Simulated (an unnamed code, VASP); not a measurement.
# AgCl (Chlorargyrite): VASP beside the unnamed code, part 2 of 2

Aim: how closely do two programs agree when they are given the same cell, functional and k mesh? The cell is taken from a series of runs on this material, whose earlier steps may have relaxed, scaled, displaced or heated it; both programs get it as it stands.

VASP 6.6.1 and the unnamed code.

So far: Set-up; VASP: zone-centre phonons, PBE.

### Step 3. The unnamed code: zone-centre phonons, PBE

Level of this step: the unnamed code beside VASP: Kohn-Sham DFT, plane waves, PBE (unnamed code).

The unnamed code runs on its default PAW (the set named soft_2) files.

The same cell, functional and mesh now go to the unnamed code, which takes its cutoff from its data sets.

Input file input.yaml:

```yaml
crystal:
  lattice:
    - [0.0, 2.8197778565, 2.8197778565]
    - [2.8197778565, 0.0, 2.8197778565]
    - [2.8197778565, 2.8197778565, 0.0]
  atoms:
    - { symbol: Ag, position: [0.0, 0.0, 0.0] }
    - { symbol: Cl, position: [0.5, 0.5, 0.5] }
kpoints:
  mp_grid: { grid: [8, 8, 8] }
hamiltonian:
  xc: pbe
scf:
  occupations: { method: fixed }
output:
  eigenvalues: true
phonons:
  method: dfpt
  dielectric: true
  rigid_motions: translations
  qmesh: [4, 4, 4]
  temperatures: { t_max: 1000, t_step: 50 }
  qpath:
    path:
      - [[0.0, 0.0, 0.0], [0.5, 0.0, 0.5], [0.625, 0.25, 0.625]]
      - [[0.375, 0.375, 0.75], [0.0, 0.0, 0.0], [0.5, 0.5, 0.5], [0.5, 0.25, 0.75], [0.5, 0.0, 0.5]]
    npoints: 10
```

Started as:

```bash
$ dft run input.yaml --threads 2 --pin off --max-ram 5120MiB --backend cpu --events-out ev --progress --plain --runs-dir out
```

Numbers of over 12 decimals in the logs are rounded to 6 here.

Output:

```text
Engine: dft, aarch64-unknown-linux-gnu
Pseudopotentials: kind: paw
Pseudopotential: Ag, paw, valence charge 19, recommended cutoff 420 eV (normal), Ag.paw
Pseudopotential: Cl, paw, valence charge 7, recommended cutoff 420 eV (normal), Cl.paw
Functional definition: PBE
  parameter kappa = 0.804
  parameter beta = 0.066725
  exchange = pbe_x(kappa = kappa, mu = beta*pi^2/3)
  correlation = pbe_c(beta = beta)
Crystal: 2 atoms, lattice volume = 44.841 Å³
Basis set: ecut = 420 eV, 893 PW (Γ), exchange–correlation on 54×54×54 points (8 copies of the dense FFT grid, shifted against one another)
Bands: 17, of which v1, the nominal top of the filled ones, is band 13 counted from 1 (12 counted from 0)
Symmetry: 48 space group operations
k-points: 59 of 512 (irreducible under 8 space group operations, time reversal used)
Non-local potential: Ag, projectors of the file, l = 0: 3, l = 1: 2, l = 2: 2, l = 3: 1
Non-local potential: Cl, projectors of the file, l = 0: 2, l = 1: 2, l = 2: 2
PAW form: soft (Blöchl's): semilocal exchange-correlation on the pseudo side does not see the compensation charge
PAW one-centre angular grid: Ag, 590 points (default); XC on 64 Gauss nodes
PAW one-centre angular grid: Cl, 110 points (default); XC on 64 Gauss nodes
Initial density: superposition of atomic densities (neutral atoms: chi_scale 0, normalization atom), corrected by the library's trained network
Initial wavefunctions: pseudopotential atomic-orbital guess
Functional: x = pbe(κ = 0.804, μ = 0.219515), c = pbe(β = 0.066725)
SCF iter   1: F=—  HF=-8670.896524 eV  |F-HF|=—  |Δ(HF+E_count)|=         —  Δρ=3.65e-4  dr2=2.56e-5  ethr=1.77e-3  ⟨swp⟩=4.8  Hψ=4157  notcnv=0  defer=100
preconditioner: auto → none  [insulator: Δε(μ)=0.927 eV  Ē_g=10.717 eV  n_scr=14 (ndim 8)  ℏωp=23.5 eV  f_vac=0.039  ε∞_Penn≈5.8]
SCF iter   2: F=—  HF=-8670.897278 eV  |F-HF|=—  |Δ(HF+E_count)|=   7.54e-4  Δρ=1.83e-4  dr2=8.53e-6  ethr=9.84e-8  ⟨swp⟩=3.0  Hψ=2805  notcnv=0  defer=112
SCF iter   3: F=—  HF=-8670.897297 eV  |F-HF|=—  |Δ(HF+E_count)|=   1.86e-5  Δρ=7.92e-5  dr2=1.05e-6  ethr=3.28e-8  ⟨swp⟩=2.0  Hψ=1529  notcnv=0  defer=67
SCF iter   4: F=—  HF=-8670.897307 eV  |F-HF|=—  |Δ(HF+E_count)|=   1.04e-5  Δρ=1.46e-5  dr2=4.73e-8  ethr=4.04e-9  ⟨swp⟩=2.0  Hψ=1524  notcnv=0  defer=1
SCF iter   5: F=—  HF=-8670.897307 eV  |F-HF|=—  |Δ(HF+E_count)|=   2.58e-7  Δρ=4.12e-6  dr2=5.31e-9  ethr=1.82e-10  ⟨swp⟩=2.0  Hψ=1534  notcnv=0  defer=2
SCF iter   6: F=—  HF=-8670.897307 eV  |F-HF|=—  |Δ(HF+E_count)|=   1.09e-9  Δρ=1.77e-6  dr2=1.11e-9  ethr=2.04e-11  ⟨swp⟩=2.0  Hψ=1708  notcnv=0  defer=2
SCF iter   7: F=—  HF=-8670.897307 eV  |F-HF|=—  |Δ(HF+E_count)|=  3.71e-10  Δρ=5.56e-7  dr2=1.13e-10  ethr=4.28e-12  ⟨swp⟩=2.0  Hψ=1469  notcnv=0  defer=2
SCF iter   8: F=-8670.897307 eV  HF=-8670.897307 eV  |F-HF|=3.64e-12  |Δ(HF+E_count)|=  2.18e-11  Δρ=1.02e-7  dr2=3.79e-12  ethr=1.00e-12  ⟨swp⟩=7.9  Hψ=5227  notcnv=0
SCF 1 converged in 8 iterations: F = -8670.897307 eV  dr2 = 3.79e-12
  greatest PAW one-centre occupation: 1.000 electrons in one spin orbital (limit 2), on the Ag atom at site 0 (counted from 0), in its partial waves of l = 0
DFPT response loops at Γ: preconditioner auto → none (the input reference at scf.mixing.eps_inf says where Resta's filter doesn't serve); β = 0.50; Broyden in place of MSR1
── the response to a field inside a basis, on 8×8×8 k-points: an SCF that follows is theirs, and a resumed run solves both again ──
Bands: 14, of which v1, the nominal top of the filled ones, is band 13 counted from 1 (12 counted from 0)
k-points: 60 of 512 (irreducible under 12 space group operations)
Initial density: handed on by an earlier stage of this run
Initial wavefunctions: pseudopotential atomic-orbital guess (no wavefunctions were taken with the density)
Eigensolver: Dense (60 Hₖ)
SCF iter   1: F=—  HF=-8670.893757 eV  |F-HF|=—  |Δ(HF+E_count)|=         —  Δρ=3.97e-4  dr2=7.78e-6  ethr=1.00e-1
preconditioner: auto → none  [insulator: Δε(μ)=1.175 eV  Ē_g=7.584 eV  n_scr=14 (ndim 8)  ℏωp=23.5 eV  f_vac=0.042  ε∞_Penn≈10.6]
SCF iter   2: F=—  HF=-8670.893769 eV  |F-HF|=—  |Δ(HF+E_count)|=   1.17e-5  Δρ=1.99e-4  dr2=3.13e-6  ethr=2.99e-8
SCF iter   3: F=—  HF=-8670.893774 eV  |F-HF|=—  |Δ(HF+E_count)|=   4.99e-6  Δρ=7.82e-5  dr2=1.82e-6  ethr=1.20e-8
SCF iter   4: F=-8670.893773 eV  HF=-8670.893773 eV  |F-HF|=4.75e-9  |Δ(HF+E_count)|=   3.10e-7  Δρ=1.02e-5  dr2=2.44e-8  ethr=6.99e-9
SCF 1 converged in 4 iterations: F = -8670.893773 eV  dr2 = 2.44e-8
DFPT response loops at Γ: mixed as the last ones told, above
NSCF: frozen V_eff on 29 k-points
NSCF: frozen V_eff on 576 k-points
DFPT response loops at q = (0, 0, 0.25) (fractional): preconditioner auto → Resta (q_TF=auto, 2.491 Å⁻¹)  ε∞=8.0 (no band partly filled); β = 1.00, the filter's whole step (`scf.mixing.beta` (0.50) is not read by the response loops at its default; to damp them type it under 1.00, their step now; it binds the ground state too); Broyden in place of MSR1
NSCF: frozen V_eff on 300 k-points
DFPT response loops at q = (0, 0, -0.5) (fractional): mixed as the last ones told, above
NSCF: frozen V_eff on 328 k-points
[...]
E sigma→0 (E₀):  -8670.897307 eV
Fermi energy:    7.277166 eV
--- Per-component energies (eV) ---
  E_band       = -375.029254
  E_kinetic    = 688.544220
  E_local      = -3286.646900  (includes V_loc(G=0)·N_el)
  E_nonlocal   = 112.686729
  E_hartree    = 1438.981368
  E_xc         = -289.623908
  E_vxc        = -353.662281  (∫ρ·V_xc dr)
  E_paw        = -4564.907424  (= ΣΔE_a)
  E_vpaw       = -413.914295  (= ΣTr[D̂ρ^β])
  E_aug_tail   = 0.000400  (compensation charges beyond the density's cutoff)
  E_ewald      = -2769.931793
  E_smearing   = -0.000000  (= −TS)
  E_closure    = 0.000000  (closes the sum)
  Σ components = -8670.897307   (vs F -8670.897307, Δ=0.00e0)
--- Band table (eV; the first three rows and the last of 59) ---
  k-point 0: bands = [... 9 lower, 5.0640, 5.1625, 5.1625, 5.1625, 8.2064, 18.0058, 18.0058, 18.0058]
  k-point 1: bands = [... 9 lower, 5.0740, 5.2911, 5.8523, 5.8523, 8.8880, 16.7204, 17.6785, 17.6785]
  k-point 2: bands = [... 9 lower, 5.1846, 5.4241, 6.5502, 6.5502, 10.1682, 15.0692, 16.4133, 16.4133]
  k-point 58: bands = [... 9 lower, 5.4360, 5.4386, 5.4541, 6.2075, 11.4050, 15.1326, 15.1326, 15.2351]
--- Phonons (Γ-DFPT): 2 representative perturbations + reference, on 59 of 512 k-points (Σ response iterations 6) ---
  k mesh reduced under 8 symmetry operations, with k and −k counted as one. Each operation leaves every solved perturbation unchanged. A smaller set is not considered because the run solves the response to a homogeneous field
  ASR residual: 1.185e-4 → 0.000e0 eV/Å²; symmetrization residual: 9.657e-6 eV/Å²
  ASR residual per site (eV/Å²): 1.18e-4 3.39e-5
  Γ frequencies (cm⁻¹): 0.00 0.00 0.00 85.01 85.01 85.01
  ε∞ (high-frequency dielectric tensor):
        4.934244    -0.000000     0.000000
       -0.000000     4.934244    -0.000000
        0.000000    -0.000000     4.934244
  ε⁰ (static dielectric tensor: ions relaxed, cell fixed):
       17.106942    -0.000000     0.000000
       -0.000000    17.106942     0.000000
        0.000000     0.000000    17.106942
  ε⁰ − ε∞ (ionic part):
       12.172698    -0.000000     0.000000
       -0.000000    12.172698     0.000000
        0.000000     0.000000    12.172698
  softest optical mode at Γ: 85.01 cm⁻¹; the repairs (sum rule, projections) moved no ω² at Γ by more than (0.86 cm⁻¹)²
  Born effective charges Z* (e; rows j = field, columns β = displacement):
    site 0:
         1.46251   -0.00000    0.00000
         0.00000    1.46251    0.00000
         0.00000   -0.00000    1.46251
    site 1:
        -1.46251    0.00000   -0.00000
        -0.00000   -1.46251   -0.00000
        -0.00000    0.00000   -1.46251
  Z* charge neutrality: 4.729e-4 e pre-enforcement
  solved inside a basis spanned on kpoints, on 8×8×8 k-points, its susceptibility summed on 12×12×12: ε∞ is read to err by 1.2e-2, Z* by 2.0e-2 e (field_mesh: kpoints solves on kpoints); Z* is corrected for what the basis lacks
  optical modes at Γ without the LO–TO term, one row a degenerate level:
      ω (cm⁻¹)  modes    IR ((D/Å)²/amu)
         85.01      3             5.5485
  optical modes at Γ + LO–TO along q̂ = [1.0000, 0.0000, 0.0000]:
      ω (cm⁻¹)  modes    IR ((D/Å)²/amu)
         85.01      2             3.6990
        158.29      1             1.8495
  optical modes at Γ + LO–TO along q̂ = [0.0000, 1.0000, 0.0000]:
      ω (cm⁻¹)  modes    IR ((D/Å)²/amu)
         85.01      2             3.6990
        158.29      1             1.8495
  optical modes at Γ + LO–TO along q̂ = [0.0000, 0.0000, 1.0000]:
      ω (cm⁻¹)  modes    IR ((D/Å)²/amu)
         85.01      2             3.6990
        158.29      1             1.8495
--- Phonons (arbitrary-q DFPT): 8 irreducible q on the 4×4×4 mesh ---
  q = [0.0000, 0.0000, 0.0000] (star 1, of the zone-centre solve; hermiticity 2.72e-5, symmetrization 2.60e-12): -0.00 -0.00 -0.00 85.01 85.01 85.01
  q = [0.0000, 0.0000, 0.2500] (star 8, 2 solved perturbations on 288 of 512 k-point pairs; hermiticity 4.20e-6, symmetrization 1.18e-11): 21.55 21.55 66.79 68.16 68.16 166.11
  q = [0.0000, 0.0000, -0.5000] (star 4, 2 solved perturbations on 150 of 512 k-point pairs; hermiticity 6.66e-13, symmetrization 8.02e-12): -22.09 -22.09 51.14 51.14 91.20 174.03
  q = [0.0000, 0.2500, 0.2500] (star 6, 4 solved perturbations in 528 linear systems a pass and spin channel, the states on 164 of 512 k-point pairs; hermiticity 6.56e-6, symmetrization 1.31e-12): 26.01 26.01 68.79 105.37 105.37 145.27
  q = [0.0000, 0.2500, -0.5000] (star 24, 4 solved perturbations in 1600 linear systems a pass and spin channel, the states on 512 of 512 k-point pairs; hermiticity 4.65e-6, symmetrization 8.81e-13): 36.56 48.61 69.32 91.83 109.40 162.12
  q = [0.0000, 0.2500, -0.2500] (star 12, 4 solved perturbations in 904 linear systems a pass and spin channel, the states on 288 of 512 k-point pairs; hermiticity 6.37e-6, symmetrization 2.01e-12): -3.39 36.87 51.72 78.87 125.62 157.01
  q = [0.0000, -0.5000, -0.5000] (star 3, 4 solved perturbations in 308 linear systems a pass and spin channel, the states on 95 of 512 k-point pairs; hermiticity 7.04e-6, symmetrization 1.47e-12): 33.97 33.97 50.35 123.04 123.04 159.79
  q = [0.2500, -0.5000, -0.2500] (star 6, 4 solved perturbations in 502 linear systems a pass and spin channel, the states on 164 of 512 k-point pairs; hermiticity 4.05e-6, symmetrization 7.99e-13): 43.66 43.66 64.44 112.79 142.94 142.94
  sum rule: each row above includes the acoustic sum rule's correction from the zone centre's row sums; it moved no ω² by more than (0.55 cm⁻¹)²
  mesh force constants: q→R imaginary residual 4.45e-18; ASR residual 1.185e-4 → 0.000e0 eV/Å²; symmetrization residual 8.882e-16 eV/Å²
  interpolated dispersion: 63 rows × 6 modes
  density of states and harmonic sums: on the 20×20×20 q-mesh, interpolated from the force constants of a 4×4×4 supercell (with the dipole–dipole term)
  largest difference from the sums on the solved wave vectors: F 9.12e-2 eV, S 1.18e-4 and C_V 2.71e-5 eV/K
  zero-point energy: 0.030132 eV/cell   skipped modes (ω ≤ 0): 23, of them read as no rigid motion or as one in doubt: 20 (4.400e-2 modes/cell left out, lowest -22.09 cm⁻¹)   left out of the sums: 7.40e-3 of the cell's modes: C_V's classical limit lies that fraction below 3 k_B per atom; for a crystal, a wire or a layer, F and S can be off by more, and a phonons.interpolated_qmesh denser along its periods is the remedy for the sampling
[key lines of the parts left out:]
SCF converged after 8 iterations
Free energy (F): -8670.897307 eV
```

Elapsed: 3.5 min, on 2 threads of Arm Neoverse V1, shared host.

Reading the cycles: dr2 is the Hartree energy of the density residual (eV), the measure of convergence; HF is the Harris–Foulkes estimate of the energy, which meets the free energy F at convergence.

### Step 4. Side by side

Known differences besides the potentials themselves: fixed occupations in the unnamed code, narrow Gaussian smearing in VASP; VASP's run holds the zone centre alone; VASP's response is taken on the typed mesh, the unnamed code refines its own for the field response alone; the data sets hold 26 valence electrons in the unnamed code (on its default PAW (the set named soft_2) files) and 18 in VASP; the cutoff is 420 eV in the unnamed code and 500 eV in VASP. Total energies have different zeros and are not compared.

The two programs side by side:

| quantity | unnamed code | VASP | difference |
| --- | --- | --- | --- |
| ε∞ xx | 4.93 | 4.90 | +0.78 % |
| ε∞ yy | 4.93 | 4.90 | +0.78 % |
| ε∞ zz | 4.93 | 4.90 | +0.78 % |
| Born charge of Ag1 (mean of the diagonal) (e) | 1.46 | 1.46 | 0.00 |
| Born charge of Cl2 (mean of the diagonal) (e) | -1.46 | -1.46 | 0.00 |
| optical mode 1 to 3 (cm⁻¹) | 85.0 | 83.1 | +2.24 % |

Modes are paired by rising frequency, not by their patterns, so a pair may set unlike modes beside each other; they are those without the splitting of longitudinal modes.

### Step 5. Outcome

```yaml
r_m_s_difference_of_the_optical_zone_centre_modes_each_program_s_sorted_by_frequency_zone_centre_phonons_pbe: 1.9 cm⁻¹
difference_in_optical_mode_1_to_3_zone_centre_phonons_pbe: +2.2 %
```

In words: The r.m.s. difference of the optical zone-centre modes, each program's sorted by frequency is 1.9 cm⁻¹ (zone-centre phonons, PBE). The data sets hold unlike numbers of valence electrons (26 in the unnamed code and 18 in VASP), so part of the differences may come from the potentials. Among the rows given in per cent, the largest difference of the zone-centre phonons, PBE pair is in optical mode 1 to 3, +2.2 %. How closely two codes agree says nothing of how well the functional describes the real material.

[Lines on the potential files, build, host, timing and source positions are cut from VASP's logs without a mark.]

[Logs are printed without paths, hosts, clocks, repeated set-up lines and the standing remarks that a program may print on its own settings, such as how far it seeks lower states.]

[Hosts, paths, dates, database ids (printed as entryN), source tags and the programs' standing remarks are cut or masked in the printed files.]

[VASP runs that did not converge can be left out without a line of their own.]
